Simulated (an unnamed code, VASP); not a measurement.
# Cross-check of Nb3Si between VASP and the unnamed code

One calculation is typed for both programs; each brings its own data sets and cutoff. How far apart do they land? The cell is taken from a series of VASP runs on this material, whose earlier steps may have relaxed, scaled or displaced it; both programs get it as it stands.

Program: the unnamed code. Level of theory: plane waves, with VASP 6.6.1 beside it; relaxation of cell and atoms at PBEsol. Results are calculated unless marked as measured.

### Step 1. The starting structure

It takes space group Pm-3m (No. 221, cubic). The conventional cell has a = 4.026 Å, b = 4.026 Å, c = 4.026 Å, α = 90.00°, β = 90.00°, γ = 90.00°. Nearest to Nb lie 8 Nb at 2.85 Å and 4 Si at 2.85 Å. Si has 12 Nb at 2.85 Å nearest. Farther neighbours are not listed.

### Step 2. The unnamed code: relaxation of cell and atoms, PBEsol

The unnamed code runs on its default PAW (the set named soft_2) files.

The relaxed volume is the usual yardstick between codes: its relative difference is about their pressure difference at one cell divided by the bulk modulus.

input.yaml reads:

```yaml
crystal:
  lattice:
    - [4.0263110012, 0.0, 0.0]
    - [0.0, 4.0263110012, 0.0]
    - [0.0, 0.0, 4.0263110012]
  atoms:
    - { symbol: Nb, position: [0.5, 0.5, 0.0] }
    - { symbol: Nb, position: [0.5, 0.0, 0.5] }
    - { symbol: Nb, position: [0.0, 0.5, 0.5] }
    - { symbol: Si, position: [0.0, 0.0, 0.0] }
hamiltonian:
  xc: pbesol
  pseudopotentials: { kind: paw }
kpoints:
  mp_grid: { grid: [12, 12, 12] }
scf:
  occupations: { method: methfessel_paxton, width: 0.15 }
relax:
  f_tol: 0.01
  max_steps: 60
  cell: { stress_tol: 0.05 }
output:
  forces: true
  stress: true
```

Launch:

```console
dft run input.yaml --threads 4 --pin off --max-ram 9216MiB --backend cpu --events-out ev --progress --plain --runs-dir out
```

Numbers of over 12 decimals in the logs are rounded to 6 here.

The log of the run:

```text
Engine: dft, aarch64-unknown-linux-gnu
Pseudopotentials: kind: paw
Pseudopotential: Nb, paw, valence charge 13, recommended cutoff 420 eV (normal), Nb.paw
Pseudopotential: Si, paw, valence charge 4, recommended cutoff 420 eV (normal), Si.paw
Functional definition: PBEsol
  exchange = pbesol_x
  correlation = pbesol_c
Crystal: 4 atoms, lattice volume = 65.271 Å³
Basis set: ecut = 420 eV, 1309 PW (Γ), exchange–correlation on 54×54×54 points (8 copies of the dense FFT grid, shifted against one another)
Bands: 26, of which v1, the nominal top of the filled ones, is band 22 counted from 1 (21 counted from 0)
Symmetry: 48 space group operations
Space group: Pm-3m (ITA 221), of the structure as read, at distance tolerance 4.0e-5 Å
k-points: 84 of 1728
Non-local potential: Nb, projectors of the file, l = 0: 3, l = 1: 2, l = 2: 2, l = 3: 1
Non-local potential: Si, projectors of the file, l = 0: 2, l = 1: 2, l = 2: 2
PAW form: soft (Blöchl's): semilocal exchange-correlation on the pseudo side does not see the compensation charge
PAW frozen core: Nb, regenerated for the run's functional, and the local potential with it (the file was generated under x = pbe(κ = 0.804, μ = 0.219515), c = pbe(β = 0.066725))
PAW frozen core: Si, regenerated for the run's functional, and the local potential with it (the file was generated under x = pbe(κ = 0.804, μ = 0.219515), c = pbe(β = 0.066725))
PAW one-centre angular grid: Nb, 590 points (default); XC on 64 Gauss nodes
PAW one-centre angular grid: Si, 110 points (default); XC on 64 Gauss nodes
Initial density: superposition of atomic densities (neutral atoms: chi_scale 0, normalization atom), corrected by the library's trained network
Initial wavefunctions: pseudopotential atomic-orbital guess
Functional: x = pbesol(κ = 0.804, μ = 0.123457), c = pbesol(β = 0.046)
SCF iter   1: F=—  HF=-14108.970243 eV  |F-HF|=—  |Δ(HF+E_count)|=         —  Δρ=5.27e-3  dr2=2.23e-2  ethr=1.77e-3  ⟨swp⟩=5.0  Hψ=9037  notcnv=0
preconditioner: auto → Kerker (q_TF=auto, 2.545 Å⁻¹)  [metal: Δε(μ)=0.034 eV  Ē_g=4.555 eV  σ=0.150 eV  W_gap=0.19  n_scr=18 (ndim 8)  ℏωp=20.0 eV  f_vac=0.000  D(μ)=3.62/eV (n_scr^D=32)]
SCF iter   2: F=—  HF=-14108.964756 eV  |F-HF|=—  |Δ(HF+E_count)|=   5.49e-3  S|Δr|=    0.00e0  Δρ=2.88e-3  dr2=7.91e-3  ethr=5.19e-5  ⟨swp⟩=1.0  Hψ=2859  notcnv=0
SCF iter   3: F=—  HF=-14108.962254 eV  |F-HF|=—  |Δ(HF+E_count)|=   2.50e-3  S|Δr|=    0.00e0  Δρ=4.37e-4  dr2=1.14e-4  ethr=1.84e-5  ⟨swp⟩=2.1  Hψ=2903  notcnv=0
SCF iter   4: F=—  HF=-14108.962210 eV  |F-HF|=—  |Δ(HF+E_count)|=   4.36e-5  S|Δr|=    0.00e0  Δρ=7.18e-5  dr2=5.26e-6  ethr=2.66e-7  ⟨swp⟩=2.8  Hψ=4122  notcnv=0
SCF iter   5: F=—  HF=-14108.962239 eV  |F-HF|=—  |Δ(HF+E_count)|=   2.89e-5  S|Δr|=    0.00e0  Δρ=1.46e-5  dr2=6.89e-8  ethr=2.33e-10  ⟨swp⟩=3.1  Hψ=8779  notcnv=0
SCF iter   6: F=-14108.962239 eV  HF=-14108.962239 eV  |F-HF|=5.73e-10  |Δ(HF+E_count)|=  9.26e-10  S|Δr|=    0.00e0  Δρ=1.88e-6  dr2=1.96e-9  ethr=1.60e-10  ⟨swp⟩=2.0  Hψ=6511  notcnv=0
SCF 1 converged in 6 iterations: F = -14108.962239 eV  dr2 = 1.96e-9
  greatest PAW one-centre occupation: 0.998 electrons in one spin orbital (limit 2), on the Nb atom at site 2 (counted from 0), in its partial waves of l = 0
relax step   1: F+E_penalty+E_count = -14108.96223892 eV  Δ(F+E_penalty+E_count) = +0.000e0 eV  max|allowed force component| = 1.524e-29 eV/Å  Δτ_max = 0.0000 Å  P = +0.190 GPa  Ω = 65.271 Å³  (6 SCF iters, dr2 threshold 1.00e-7 eV, accepted)
[...]
relax step   2: F+E_penalty+E_count = -14108.96209984 eV  Δ(F+E_penalty+E_count) = +1.391e-4 eV  max|allowed force component| = 5.949e-30 eV/Å  Δτ_max = 0.0000 Å  P = -0.366 GPa  Ω = 65.463 Å³  energy of the carried Pulay correction = -3.293e-5 eV  (3 SCF iters, dr2 threshold 8.99e-8 eV, rejected (line search))
[...]
relax step   3: F+E_penalty+E_count = -14108.96226613 eV  Δ(F+E_penalty+E_count) = -2.720e-5 eV  max|allowed force component| = 1.545e-30 eV/Å  Δτ_max = 0.0000 Å  P = -0.000 GPa  Ω = 65.336 Å³  energy of the carried Pulay correction = -1.122e-5 eV  (5 SCF iters, accepted)
[...]
relax step   4: F+E_penalty+E_count = -14108.96227570 eV  Δ(F+E_penalty+E_count) = -9.577e-6 eV  max|allowed force component| = 1.381e-29 eV/Å  Δτ_max = 0.0000 Å  P = -0.000 GPa  Ω = 65.336 Å³  stress off target by 3.05e-4 GPa  SCF on the basis re-selected at this cell (its energy is not comparable with the rows above)  (4 SCF iters)
basis re-selected at this cell: Δ(F+E_penalty+E_count) = -9.577e-6 eV, ΔP = +0.000 GPa vs the last step (what re-selecting the basis moved, of the pressure what is left beyond the Pulay correction that the steps carried, after the strain that the cell walked since its last selection, with what the two solves' SCF thresholds leave and, on support functions, any second-order correction that the steps lacked; it is no m [...]
SCF converged after 4 iterations
Stability not checked: this state was not tested for a lower state beside it, because cold or Methfessel-Paxton smearing, or corrected tetrahedra, fill the levels in a way that the test cannot read (fill_not_monotonic; see scf.lower_state_search)
Free energy (F): -14108.962276 eV
Harris-Foulkes:  -14108.962276 eV  (|F-HF|=3.64e-12)
Internal energy: -14108.965600 eV  (E = F + TS)
E sigma→0 (E₀):  -14108.963107 eV
Entropy (-TS):   0.003324 eV (0.831 meV/atom)
Fermi energy:    17.162849 eV
--- Per-component energies (eV) ---
  E_band       = -188.719138
  E_kinetic    = 1232.159434
  E_local      = -2336.667508  (includes V_loc(G=0)·N_el)
  E_nonlocal   = 390.663097
  E_hartree    = 771.547050
  E_xc         = -581.024360
  E_vxc        = -688.264428  (∫ρ·V_xc dr)
  E_paw        = -9552.828171  (= ΣΔE_a)
  E_vpaw       = -329.703876  (= ΣTr[D̂ρ^β])
  E_aug_tail   = 0.000014  (compensation charges beyond the density's cutoff)
  E_ewald      = -4033.412843
  E_core_change = 0.597687  (= ΣΔE_core)
  E_smearing   = 0.003324  (= −TS)
  E_closure    = 0.000000  (closes the sum)
  Σ components = -14108.962276   (vs F -14108.962276, Δ=0.00e0)
--- Forces (eV/Å), atoms counted from 1 ---
  atom   1  Nb     0.00000000    -0.00000000     0.00000000
  atom   2  Nb    -0.00000000     0.00000000    -0.00000000
  atom   3  Nb     0.00000000     0.00000000    -0.00000000
  atom   4  Si    -0.00000000    -0.00000000    -0.00000000
  max |Σ_I F_I| component: 2.05e-29 eV/Å
--- Stress (GPa, compression-positive) ---
       -0.000305       0.000000      -0.000000
        0.000000      -0.000305      -0.000000
       -0.000000      -0.000000      -0.000305
  P = ⅓ Tr σ = -0.0003 GPa (-0.003 kbar)
--- Relaxed structure (3 steps of the walk, 2 accepted, 1 SCFs on fresh bases) ---
  F+E_penalty+E_count = -14108.96227570 eV   max|allowed force component| = 1.381e-29 eV/Å   (the final SCF, on the basis selected at the relaxed cell)
  cell:  # Å, volume = 65.3364 Å³
    - [4.027650, 0, 0]
    - [0, 4.027650, 0.0]
    - [0, 0.0, 4.027650]
  atoms:
    - { symbol: Nb, position: [0.5, 0.5, 0] }
    - { symbol: Nb, position: [0.5, 0, 0.5] }
    - { symbol: Nb, position: [0, 0.5, 0.5] }
    - { symbol: Si, position: [0, 0, 0] }
```

It took 6.4 s on 4 threads of Arm Neoverse V1, shared host; peak memory 0.42 GiB; 24 s of CPU time.

### Step 3. VASP: relaxation of cell and atoms, PBEsol

The same cell, functional, mesh and smearing now go to VASP, with its own data sets and cutoff.

Lines of VASP's logs that name or quote its potential files are left out.

INCAR reads:

```
SYSTEM = Nb3Si
PREC = Accurate
ENCUT = 520
EDIFF = 1E-07
NELM = 100
ISMEAR = 1
SIGMA = 0.15
LREAL = .FALSE.
ALGO = Normal
GGA = PS
NBANDS = 27
LASPH = .TRUE.
LORBIT = 11
LWAVE = .FALSE.
LCHARG = .FALSE.
KPAR = 4
IBRION = 2
NSW = 50
ISIF = 3
EDIFFG = -0.005
```

POSCAR reads:

```
Nb3Si
1.0
    4.0263110012      0.0000000000      0.0000000000
    0.0000000000      4.0263110012      0.0000000000
    0.0000000000      0.0000000000      4.0263110012
Nb Si
3 1
Direct
    0.5000000000      0.5000000000      0.0000000000
    0.5000000000      0.0000000000      0.5000000000
    0.0000000000      0.5000000000      0.5000000000
    0.0000000000      0.0000000000      0.0000000000
```

KPOINTS reads:

```
Automatic mesh
0
Gamma
12 12 12
0 0 0
```

PAW data sets: Nb_sv and Si (PBE family, release 64).

Launch:

```console
mpirun -np 4 vasp_std
```

The log of the run:

```text
[banner, memory and clock lines left out]
running    4 mpi-ranks, on    1 nodes
 distrk:  each k-point on    1 cores,    4 groups
 distr:  one band on    1 cores,    1 groups

 POSCAR found type information on POSCAR NbSi
 POSCAR found :  2 types and       4 ions
|                                                                             |
|               ----> ADVICE to this user running VASP <----                  |
|                                                                             |
|     You enforced a specific xc type in the INCAR file but a different       |
|     [... a line on the potential file left out ...]
|     I HOPE YOU KNOW WHAT YOU ARE DOING!                                     |
|                                                                             |

 LDA part: xc-table for (Slater+PW92), standard interpolation
 POSCAR, INCAR and KPOINTS ok, starting setup
 FFT: planning ... GRIDC
 FFT: planning ... GRID_SOFT
 FFT: planning ... GRID
 WAVECAR not read
 entering main loop
       N       E                     dE             d eps       ncg     rms          rms(c)
DAV:   1     0.519206011733E+03    0.51921E+03   -0.23494E+04  4544   0.161E+03
DAV:   2     0.390288864905E+01   -0.51530E+03   -0.50640E+03  5323   0.659E+02
DAV:   3    -0.387276299431E+02   -0.42631E+02   -0.41667E+02  8888   0.132E+02
DAV:   4    -0.412945943926E+02   -0.25670E+01   -0.25330E+01  7088   0.275E+01
DAV:   5    -0.414281367860E+02   -0.13354E+00   -0.13210E+00  8000   0.690E+00    0.141E+01
DAV:   6    -0.398320221050E+02    0.15961E+01   -0.49079E+00  6797   0.160E+01    0.497E+00
DAV:   7    -0.397141815837E+02    0.11784E+00   -0.82586E-01  8768   0.651E+00    0.209E+00
DAV:   8    -0.397162603102E+02   -0.20787E-02   -0.59268E-02  6960   0.166E+00    0.863E-01
DAV:   9    -0.397187739201E+02   -0.25136E-02   -0.13444E-02  7848   0.109E+00    0.286E-01
DAV:  10    -0.397190436116E+02   -0.26969E-03   -0.22566E-03  7146   0.356E-01    0.763E-02
DAV:  11    -0.397190359256E+02    0.76860E-05   -0.21774E-04  7000   0.130E-01    0.132E-02
DAV:  12    -0.397190316812E+02    0.42444E-05   -0.25362E-05  7684   0.323E-02    0.453E-03
DAV:  13    -0.397190314653E+02    0.21587E-06   -0.15643E-06  7192   0.118E-02    0.873E-04
DAV:  14    -0.397190313693E+02    0.96029E-07   -0.21024E-07  5632   0.243E-03
   1 F= -.39719031E+02 E0= -.39720146E+02  d E =-.397190E+02
 curvature:   0.00 expect dE= 0.000E+00 dE for cont linesearch  0.000E+00
 trial: gam= 0.00000 g(F)=  0.000E+00 g(S)=  0.360E-05 ort = 0.000E+00 (trialstep = 0.100E+01)
 search vector abs. value=  0.360E-05
 reached required accuracy - stopping structural energy minimisation
```

Hardware: 4 MPI ranks of Intel Xeon Platinum 8488C (Sapphire Rapids), shared host.

From OUTCAR (step 3):

```text
ion  position               nearest neighbor table
   1  0.500  0.500  0.000-   2 2.85   3 2.85   4 2.85   2 2.85   3 2.85   2 2.85   4 2.85   2 2.85
                             3 2.85   4 2.85   3 2.85   4 2.85
   2  0.500  0.000  0.500-   1 2.85   3 2.85   4 2.85   1 2.85   4 2.85   1 2.85   3 2.85   1 2.85
                             3 2.85   4 2.85   4 2.85   3 2.85
   3  0.000  0.500  0.500-   1 2.85   2 2.85   4 2.85   1 2.85   4 2.85   2 2.85   4 2.85   4 2.85
                             1 2.85   2 2.85   1 2.85   2 2.85
   4  0.000  0.000  0.000-   1 2.85   2 2.85   3 2.85   2 2.85   3 2.85   1 2.85   3 2.85   3 2.85
                             1 2.85   2 2.85   2 2.85   1 2.85

  LATTYP: Found a simple cubic cell.
 ALAT       =     4.0263110012

 Subroutine GETGRP returns: Found 48 space group operations
 (whereof 48 operations were pure point group operations)

The static configuration has the point symmetry O_h .

 Found     84 irreducible k-points:

   k-points           NKPTS =     84   k-points in BZ     NKDIM =     84   number of bands    NBANDS=     27

   dimension x,y,z NGX =    30 NGY =   30 NGZ =   30
   dimension x,y,z NGXF=    60 NGYF=   60 NGZF=   60

   ENCUT  =  520.0 eV  38.22 Ry    6.18 a.u.   7.49  7.49  7.49*2*pi/ulx,y,z

   NELECT =      43.0000    total number of electrons

 k-points in reciprocal lattice and weights: Automatic mesh
   0.00000000  0.00000000  0.00000000       0.001
   0.08333333  0.00000000  0.00000000       0.003
   0.16666667  0.00000000  0.00000000       0.003
   0.25000000  0.00000000  0.00000000       0.003
   0.33333333  0.00000000  0.00000000       0.003
   0.41666667  0.00000000  0.00000000       0.003
   0.50000000  0.00000000  0.00000000       0.002
   0.08333333  0.08333333  0.00000000       0.007
   0.16666667  0.08333333  0.00000000       0.014
[...]
0.50000000  0.50000000  0.41666667       0.003
   0.50000000  0.50000000  0.50000000       0.001

 average (electrostatic) potential at core
       1 -76.2288       2 -76.2288       3 -76.2288       4 -77.0150

 E-fermi :  11.6076

 k-point     1 :       0.0000    0.0000    0.0000
  band No.  band energies     occupation
    ...
     18       8.6610      2.00000
     19       8.6610      2.00000
     20      11.4082      2.06803
     21      11.4082      2.06803
     22      11.4082      2.06803
     23      13.2276     -0.00000
     24      13.2276     -0.00000
     25      13.2276     -0.00000
     26      15.6938      0.00000
     27      15.6980      0.00000

 k-point     2 :       0.0833    0.0000    0.0000
  band No.  band energies     occupation
    ...
     18       8.6750      2.00000
     19       8.6976      2.00000
     20      11.3006      2.01371
     21      11.3006      2.01371
     22      11.3323      2.02623
     23      13.1345     -0.00000
     24      13.4627     -0.00000
     25      13.4627     -0.00000
     26      15.5546      0.00000
     27      15.7026      0.00000

 k-point     3 :       0.1667    0.0000    0.0000
  band No.  band energies     occupation
    ...
     18       8.7018      2.00000
     19       8.8036      2.00000
     20      11.1364      2.00008
     21      11.1364      2.00008
     22      11.2318      2.00226
     23      12.8792     -0.00000
     24      13.9842     -0.00000
     25      13.9842     -0.00000
     26      15.1399      0.00000
     27      15.7118      0.00000

  Total       -0.0099814     -0.0099814     -0.0099814     -0.0000000     -0.0000000     -0.0000000
  in kB       -0.2450076     -0.2450076     -0.2450076     -0.0000000     -0.0000000     -0.0000000
  external PRESSURE =      -0.2450076 kB  Pullay stress =       0.0000000 kB

  energy-cutoff  :      520.00
  volume of cell :       65.27
      direct lattice vectors                 reciprocal lattice vectors
     4.026311001  0.000000000  0.000000000     0.248366308  0.000000000  0.000000000
     0.000000000  4.026311001  0.000000000     0.000000000  0.248366308  0.000000000
     0.000000000  0.000000000  4.026311001     0.000000000  0.000000000  0.248366308

 POSITION                                       TOTAL-FORCE (eV/Angst)
 -----------------------------------------------------------------------------------
      2.01316      2.01316      0.00000         0.000000      0.000000      0.000000
      2.01316      0.00000      2.01316         0.000000      0.000000      0.000000
      0.00000      2.01316      2.01316         0.000000      0.000000      0.000000
      0.00000      0.00000      0.00000         0.000000      0.000000      0.000000
 -----------------------------------------------------------------------------------
    total drift:                                0.000000      0.000000     -0.000000

  FREE ENERGIE OF THE ION-ELECTRON SYSTEM (eV)
  ---------------------------------------------------
  free  energy   TOTEN  =       -39.7190313693 eV

  energy  without entropy=      -39.7223741051  energy(sigma->0) =      -39.72014561

 reached required accuracy - stopping structural energy minimisation

 total charge
# of ion       s       p       d       tot
------------------------------------------
    1        2.205   6.007   2.569  10.781
    2        2.205   6.007   2.569  10.781
    3        2.205   6.007   2.569  10.781
    4        0.714   0.928   0.000   1.642
--------------------------------------------------
tot          7.328  18.950   7.706  33.983

[... 3 further parts left out ...]
```

### Step 4. Differences

Known differences besides the potentials themselves: both relaxations stop at a tolerance, which leaves soft axes loose, and VASP keeps its plane-wave basis; the cutoff is 420 eV in the unnamed code and 520 eV in VASP; the unnamed code makes its cores anew for this functional, VASP keeps those of its PBE data sets; the unnamed code adds a Pulay correction to the stress that steers its cell, VASP none. Total energies have different zeros and are not compared.

Both answers:

| quantity | unnamed code | VASP | difference |
| --- | --- | --- | --- |
| volume (Å³) | 65.34 | 65.27 | +0.10 % |
| edge a after relaxation, in the typed setting (Å) | 4.028 | 4.026 | +0.03 % |

The walks stopped with 0.00 GPa left in the unnamed code and -0.02 GPa in VASP; each walk ends within a tolerance, so the volume difference is uncertain by about these residues over the bulk modulus, most in soft cells.

### Step 5. What came out

```json
{"difference in volume (relaxation of cell and atoms, PBEsol)": "0.100 %"}
```

In words: The difference in volume is 0.100 % (relaxation of cell and atoms, PBEsol), within the 1.2 % picked in this series as the mark of a large difference, as far as the stopping tolerances let one tell. How closely two codes agree says nothing of how well the functional describes the real material.

[Lines on the potential files, build, host, timing and source positions are cut from VASP's logs without a mark.]

[Logs are printed without paths, hosts, clocks, repeated set-up lines and the standing remarks that a program may print on its own settings, such as how far it seeks lower states.]

[Hosts, paths, dates, database ids (printed as entryN), source tags and the programs' standing remarks are cut or masked in the printed files.]
